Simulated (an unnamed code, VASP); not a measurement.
# SiO2 in two plane-wave programs, part 2 of 2

One calculation is typed for both programs; each brings its own data sets. How far apart do they land? The cell is taken from a series of runs on this material, whose earlier steps may have relaxed, scaled, displaced or heated it; both programs get it as it stands.

VASP 6.6.1 and the unnamed code.

So far. Step 2 (VASP: single point, LDA, pair 1): The run ends at a pressure of -2.71 GPa, with forces up to 0.063 eV/Å.

## Step 6: VASP: single point, LDA, pair 2

Level of this step: LDA; plane waves and PAW (Si, O) (VASP).

The same cell, functional (in two slightly different forms) and mesh now go to VASP, with its own data sets.

The input, INCAR:

```
SYSTEM = SiO2
PREC = Accurate
ENCUT = 520
EDIFF = 1E-06
NELM = 120
ISMEAR = 0
SIGMA = 0.01
LREAL = .FALSE.
ALGO = Normal
GGA = PW92
NBANDS = 33
LORBIT = 11
LWAVE = .FALSE.
LCHARG = .FALSE.
ISIF = 2
LASPH = .TRUE.
GGA_COMPAT = .FALSE.
EFERMI = MIDGAP
KPAR = 2
```

The input, POSCAR:

```
SiO2
1.0
    4.7815968017      0.0000000000      0.0000000000
   -2.3907984008      4.1409843009      0.0000000000
    0.0000000000      0.0000000000      5.2601494077
Si O
3 6
Direct
    0.4561689117      0.0000000000      0.6666666667
    0.0000000000      0.4561689117      0.3333333333
    0.5438310883      0.5438310883      1.0000000000
    0.4058805719      0.2888513514      0.7682384365
    0.7111486486      0.1170292205      0.4349051032
    0.8829707795      0.5941194281      0.1015717698
    0.2888513514      0.4058805719      0.2317615635
    0.1170292205      0.7111486486      0.5650948968
    0.5941194281      0.8829707795      0.8984282302
```

The input, KPOINTS:

```
Automatic mesh
0
Gamma
6 6 4
0 0 0
```

Potentials, in the order of the species: Si and O (LDA family, release 64).

Started as:

```console
mpirun -np 2 vasp_std
```

Numbers of over 12 decimals in the logs are rounded to 6 here.

Output:

```text
[banner, memory and clock lines left out]
running    2 mpi-ranks, on    1 nodes
[...]
[... a notice as in an earlier step ...]

 LDA part: xc-table for (Slater(with rela. corr.)+PW92), standard interpolation
 POSCAR, INCAR and KPOINTS ok, starting setup
[...]
entering main loop
       N       E                     dE             d eps       ncg     rms          rms(c)
DAV:   1     0.257642384337E+03    0.25764E+03   -0.25803E+04  1584   0.136E+03
DAV:   2    -0.713895699707E+02   -0.32903E+03   -0.31919E+03  2016   0.310E+02
DAV:   3    -0.874922123554E+02   -0.16103E+02   -0.16042E+02  1968   0.721E+01
DAV:   4    -0.876614726523E+02   -0.16926E+00   -0.16907E+00  1983   0.832E+00
[...]
DAV:  11    -0.779423342771E+02    0.59292E-04   -0.43592E-04  2000   0.124E-01    0.249E-02
DAV:  12    -0.779423335448E+02    0.73230E-06   -0.11073E-05  1944   0.203E-02    0.764E-03
DAV:  13    -0.779423335659E+02   -0.21066E-07   -0.12275E-06  1424   0.676E-03
   1 F= -.77942334E+02 E0= -.77942334E+02  d E =0.000000E+00
```

OUTCAR, selected parts (step 6):

```text
  Total        1.3187214      1.3187214      1.9340396      0.0000000      0.0000000      0.0000000
  in kB       20.2856544     20.2856544     29.7509841      0.0000000      0.0000000      0.0000000
  external PRESSURE =      23.4407643 kB  Pullay stress =       0.0000000 kB

 POSITION                                       TOTAL-FORCE (eV/Angst)
 -----------------------------------------------------------------------------------
      2.18122      0.00000      3.50677        -0.027561      0.000000     -0.000000
     -1.09061      1.88899      1.75338         0.013781     -0.023869      0.000000
      1.30019      2.25200      0.00000         0.013781      0.023869      0.000000
      1.25017      1.19613      4.04105         0.029759      0.004684      0.004335
      3.12063      0.48462      2.28767        -0.018936      0.023430      0.004335
      2.80159      2.46024      0.53428        -0.010823     -0.028114      0.004335
      0.41079      1.68075      1.21910        -0.010823      0.028114     -0.004335
     -1.14063      2.94486      2.97248         0.029759     -0.004684     -0.004335
      0.72983      3.65637      4.72587        -0.018936     -0.023430     -0.004335
 -----------------------------------------------------------------------------------
    total drift:                               -0.000010     -0.000017      0.000000

  FREE ENERGIE OF THE ION-ELECTRON SYSTEM (eV)
  ---------------------------------------------------
  free  energy   TOTEN  =       -77.9423335659 eV

  energy  without entropy=      -77.9423335659  energy(sigma->0) =      -77.94233357

[... 3 further parts left out ...]
[key lines of the parts left out:]
E-fermi :   4.5634
```

The run ends at a pressure of 2.34 GPa, with forces up to 0.030 eV/Å.

## Step 7: Comparison

What differs besides the data sets and the points named for the pairs above, as far as they apply: the cutoff is 650 eV in the unnamed code and 520 eV in VASP. Total energies have different zeros and are not compared.

Compared:

| quantity | unnamed code | VASP | difference |
| --- | --- | --- | --- |
| gap on the k mesh (eV) | 5.992 | 6.001 | -0.009 |

A gap on the mesh is an upper bound, since the band edges may lie between its points.

## Step 8: unnamed code: single point, LDA, pair 3

With cell and atoms fixed, the geometry can't cause a difference; cores, projectors, grids and the points listed under the comparison can. The cell compared in this pair holds 108.68 Å³, against 104.15 Å³ for the pair before.

The cell is taken from a series of runs on this material, whose earlier steps may have relaxed, scaled, displaced or heated it; both programs get it as it stands.

The input, input.yaml:

```yaml
crystal:
  lattice:
    - [4.8499145575, 0.0, 0.0]
    - [-2.4249572788, 4.2001492129, 0.0]
    - [0.0, 0.0, 5.3353045531]
  atoms:
    - { symbol: Si, position: [0.4620748546, 0.0, 0.6666666667] }
    - { symbol: Si, position: [0.0, 0.4620748546, 0.3333333333] }
    - { symbol: Si, position: [0.5379251454, 0.5379251454, 0.0] }
    - { symbol: O, position: [0.4096776002, 0.2800775749, 0.7754150395] }
    - { symbol: O, position: [0.7199224251, 0.1296000253, 0.4420817062] }
    - { symbol: O, position: [0.8703999747, 0.5903223998, 0.1087483729] }
    - { symbol: O, position: [0.2800775749, 0.4096776002, 0.2245849605] }
    - { symbol: O, position: [0.1296000253, 0.7199224251, 0.5579182938] }
    - { symbol: O, position: [0.5903223998, 0.8703999747, 0.8912516271] }
kpoints:
  mp_grid: { grid: [6, 6, 4] }
hamiltonian:
  xc: lda
scf:
  occupations: { method: fixed }
  n_extra_bands: 7
  lower_state_search: "off"
  convergence: { dr2_threshold: 1.0e-09 }
output:
  eigenvalues: true
basis:
  ecutwfc: 650
```

Started as:

```console
dft run input.yaml --threads 24 --pin off --max-ram 27648MiB --backend cpu --events-out ev --progress --plain --runs-dir out
```

Output:

```text
[...]
Crystal: 9 atoms, lattice volume = 108.682 Å³
Basis set: ecut = 650 eV, 4049 PW (Γ)
Bands: 31, of which v1, the nominal top of the filled ones, is band 24 counted from 1 (23 counted from 0)
Symmetry: 6 space group operations
[...]
k-points: 24 of 144 (time reversal used)
[...]
SCF iter   1: F=—  HF=-5168.264098 eV  |F-HF|=—  |Δ(HF+E_count)|=         —  Δρ=1.39e-2  dr2=1.87e-1  ethr=1.77e-3  ⟨swp⟩=5.0  Hψ=3454  notcnv=0  defer=98
[...]
SCF iter   8: F=-5168.208628 eV  HF=-5168.208628 eV  |F-HF|=1.00e-11  |Δ(HF+E_count)|=  7.89e-10  Δρ=1.64e-7  dr2=2.58e-11  ethr=2.08e-12  ⟨swp⟩=10.5  Hψ=2853  notcnv=0
SCF 1 converged in 8 iterations: F = -5168.208628 eV  dr2 = 2.58e-11
[...]
SCF converged after 8 iterations
Free energy (F): -5168.208628 eV
[...]
Internal energy: -5168.208628 eV  (E = F + TS)
E sigma→0 (E₀):  -5168.208628 eV
Fermi energy:    2.593239 eV
[...]
--- Band table (eV; the first three rows and the last of 24) ---
[... rows of the band table ...]
```

Elapsed: 0.75 s, on 24 threads of Arm Neoverse V2, shared host; peak memory 0.94 GiB.

## Step 9: VASP: single point, LDA, pair 3

The same cell, functional (in two slightly different forms) and mesh now go to VASP, with its own data sets.

INCAR is that of step 6.

The input, POSCAR:

```
SiO2
1.0
    4.8499145575      0.0000000000      0.0000000000
   -2.4249572788      4.2001492129      0.0000000000
    0.0000000000      0.0000000000      5.3353045531
Si O
3 6
Direct
    0.4620748546      0.0000000000      0.6666666667
    0.0000000000      0.4620748546      0.3333333333
    0.5379251454      0.5379251454      0.0000000000
    0.4096776002      0.2800775749      0.7754150395
    0.7199224251      0.1296000253      0.4420817062
    0.8703999747      0.5903223998      0.1087483729
    0.2800775749      0.4096776002      0.2245849605
    0.1296000253      0.7199224251      0.5579182938
    0.5903223998      0.8703999747      0.8912516271
```

KPOINTS is that of step 6.

Started as:

```console
mpirun -np 2 vasp_std
```

Output:

```text
[... set-up lines as in an earlier step ...]
 entering main loop
       N       E                     dE             d eps       ncg     rms          rms(c)
DAV:   1     0.265283042085E+03    0.26528E+03   -0.25530E+04  1592   0.136E+03
DAV:   2    -0.704626996045E+02   -0.33575E+03   -0.32256E+03  2057   0.309E+02
DAV:   3    -0.876196505030E+02   -0.17157E+02   -0.17088E+02  1992   0.738E+01
DAV:   4    -0.878026951564E+02   -0.18304E+00   -0.18285E+00  2000   0.862E+00
[...]
DAV:  11    -0.779915713324E+02    0.61602E-04   -0.49297E-04  1984   0.132E-01    0.226E-02
DAV:  12    -0.779915706346E+02    0.69786E-06   -0.12187E-05  1952   0.212E-02    0.668E-03
DAV:  13    -0.779915706666E+02   -0.32034E-07   -0.17613E-06  1424   0.789E-03
   1 F= -.77991571E+02 E0= -.77991571E+02  d E =0.000000E+00
```

From OUTCAR (step 9):

```text
  Total        0.0506432      0.0506432      0.3129161     -0.0000000     -0.0000000      0.0000000
  in kB        0.7465761      0.7465761      4.6129686     -0.0000000     -0.0000000      0.0000000
  external PRESSURE =       2.0353736 kB  Pullay stress =       0.0000000 kB

 POSITION                                       TOTAL-FORCE (eV/Angst)
 -----------------------------------------------------------------------------------
      2.24102      0.00000      3.55687        -0.017222     -0.000000     -0.000000
     -1.12051      1.94078      1.77843         0.008611     -0.014915      0.000000
      1.30445      2.25937      0.00000         0.008611      0.014915      0.000000
      1.30773      1.17637      4.13708         0.039847      0.001474      0.015410
      3.17729      0.54434      2.35864        -0.021200      0.033772      0.015410
      2.78986      2.47944      0.58021        -0.018647     -0.035246      0.015410
      0.36490      1.72071      1.19823        -0.018647      0.035246     -0.015410
     -1.11723      3.02378      2.97666         0.039847     -0.001474     -0.015410
      0.75233      3.65581      4.75510        -0.021200     -0.033772     -0.015410
 -----------------------------------------------------------------------------------
    total drift:                                0.000001      0.000001     -0.000001

  FREE ENERGIE OF THE ION-ELECTRON SYSTEM (eV)
  ---------------------------------------------------
  free  energy   TOTEN  =       -77.9915706666 eV

  energy  without entropy=      -77.9915706666  energy(sigma->0) =      -77.99157067

[... 1 part as in an earlier step ...]

[... 2 further parts left out ...]
[key lines of the parts left out:]
E-fermi :   4.1123
```

The run ends at a pressure of 0.20 GPa, with forces up to 0.043 eV/Å.

## Step 10: Comparison

The two programs side by side:

```csv
quantity,unnamed code,VASP,difference
gap on the k mesh (eV),5.846,5.854,-0.008
```

A gap on the mesh is an upper bound, since the band edges may lie between its points.

## Step 11: Results

| Quantity | Value |
| --- | --- |
| difference in gap on the k mesh (single point, LDA, pair 1) | 2.0e-5 eV |
| difference in gap on the k mesh (single point, LDA, pair 2) | -0.0094 eV |
| difference in gap on the k mesh (single point, LDA, pair 3) | -0.0082 eV |

**Reading.** The difference in gap on the k mesh is -0.0094 eV (single point, LDA, pair 2), within the 0.08 eV picked in this series as the mark of a large difference. 5 further pairs of this series are not shown here. How closely two codes agree says nothing of how well the functional describes the real material.

[Lines on the potential files, build, host, timing and source positions are cut from VASP's logs without a mark.]

[Logs are printed without paths, hosts, clocks, repeated set-up lines and the standing remarks that a program may print on its own settings, such as how far it seeks lower states.]

[Hosts, paths, dates, database ids (printed as entryN), source tags and the programs' standing remarks are cut or masked in the printed files.]

[VASP runs that did not converge can be left out without a line of their own.]
